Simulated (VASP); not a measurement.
A run of VASP 6.6.1:

INCAR

```
PREC = Accurate ; ENCUT = 520
EDIFF = 1E-6 ; ISMEAR = 0
SIGMA = 0.1 ; LREAL = F
LASPH = T ; NELM = 100
ALGO = Fast ; ISIF = 2
LWAVE = F ; LCHARG = F
GGA = PE ; NBANDS = 37
```

KPOINTS

```
Automatic mesh
0
Gamma
  4 4 4
```

Contents of POSCAR:

```
Bi2BrClO2
1.0
    3.9474330000      0.0000000000      0.0000000000
    0.0000000000      3.9474330000      0.0000000000
    0.0000000000      0.0000000000      7.8487820000
Bi Br Cl O
2 1 1 2
Direct
    0.5000000000      0.5000000000      0.8425130000
    0.0000000000      0.0000000000      0.1669880000
    0.0000000000      0.0000000000      0.6421900000
    0.5000000000      0.5000000000      0.3396430000
    0.0000000000      0.5000000000      0.0043330000
    0.5000000000      0.0000000000      0.0043330000
```

Potentials or basis: VASP PAW PBE potentials, release 64 (Bi_d, Br, Cl, O).

Run with:

```sh
$ cat potpaw_PBE.64/Bi_d/POTCAR potpaw_PBE.64/Br/POTCAR potpaw_PBE.64/Cl/POTCAR potpaw_PBE.64/O/POTCAR > POTCAR
$ mpirun -np 1 vasp_std > vasp.out
```

Hardware: 1 thread of Intel(R) Xeon(R) 6975P-C (Granite Rapids), with other jobs on the host.

How long does it take, and how much memory?

It took 42 s on 1 thread of Intel(R) Xeon(R) 6975P-C (Granite Rapids) (shared host), peak memory 0.26 GiB. Counts: scf iterations 15, k points 18.
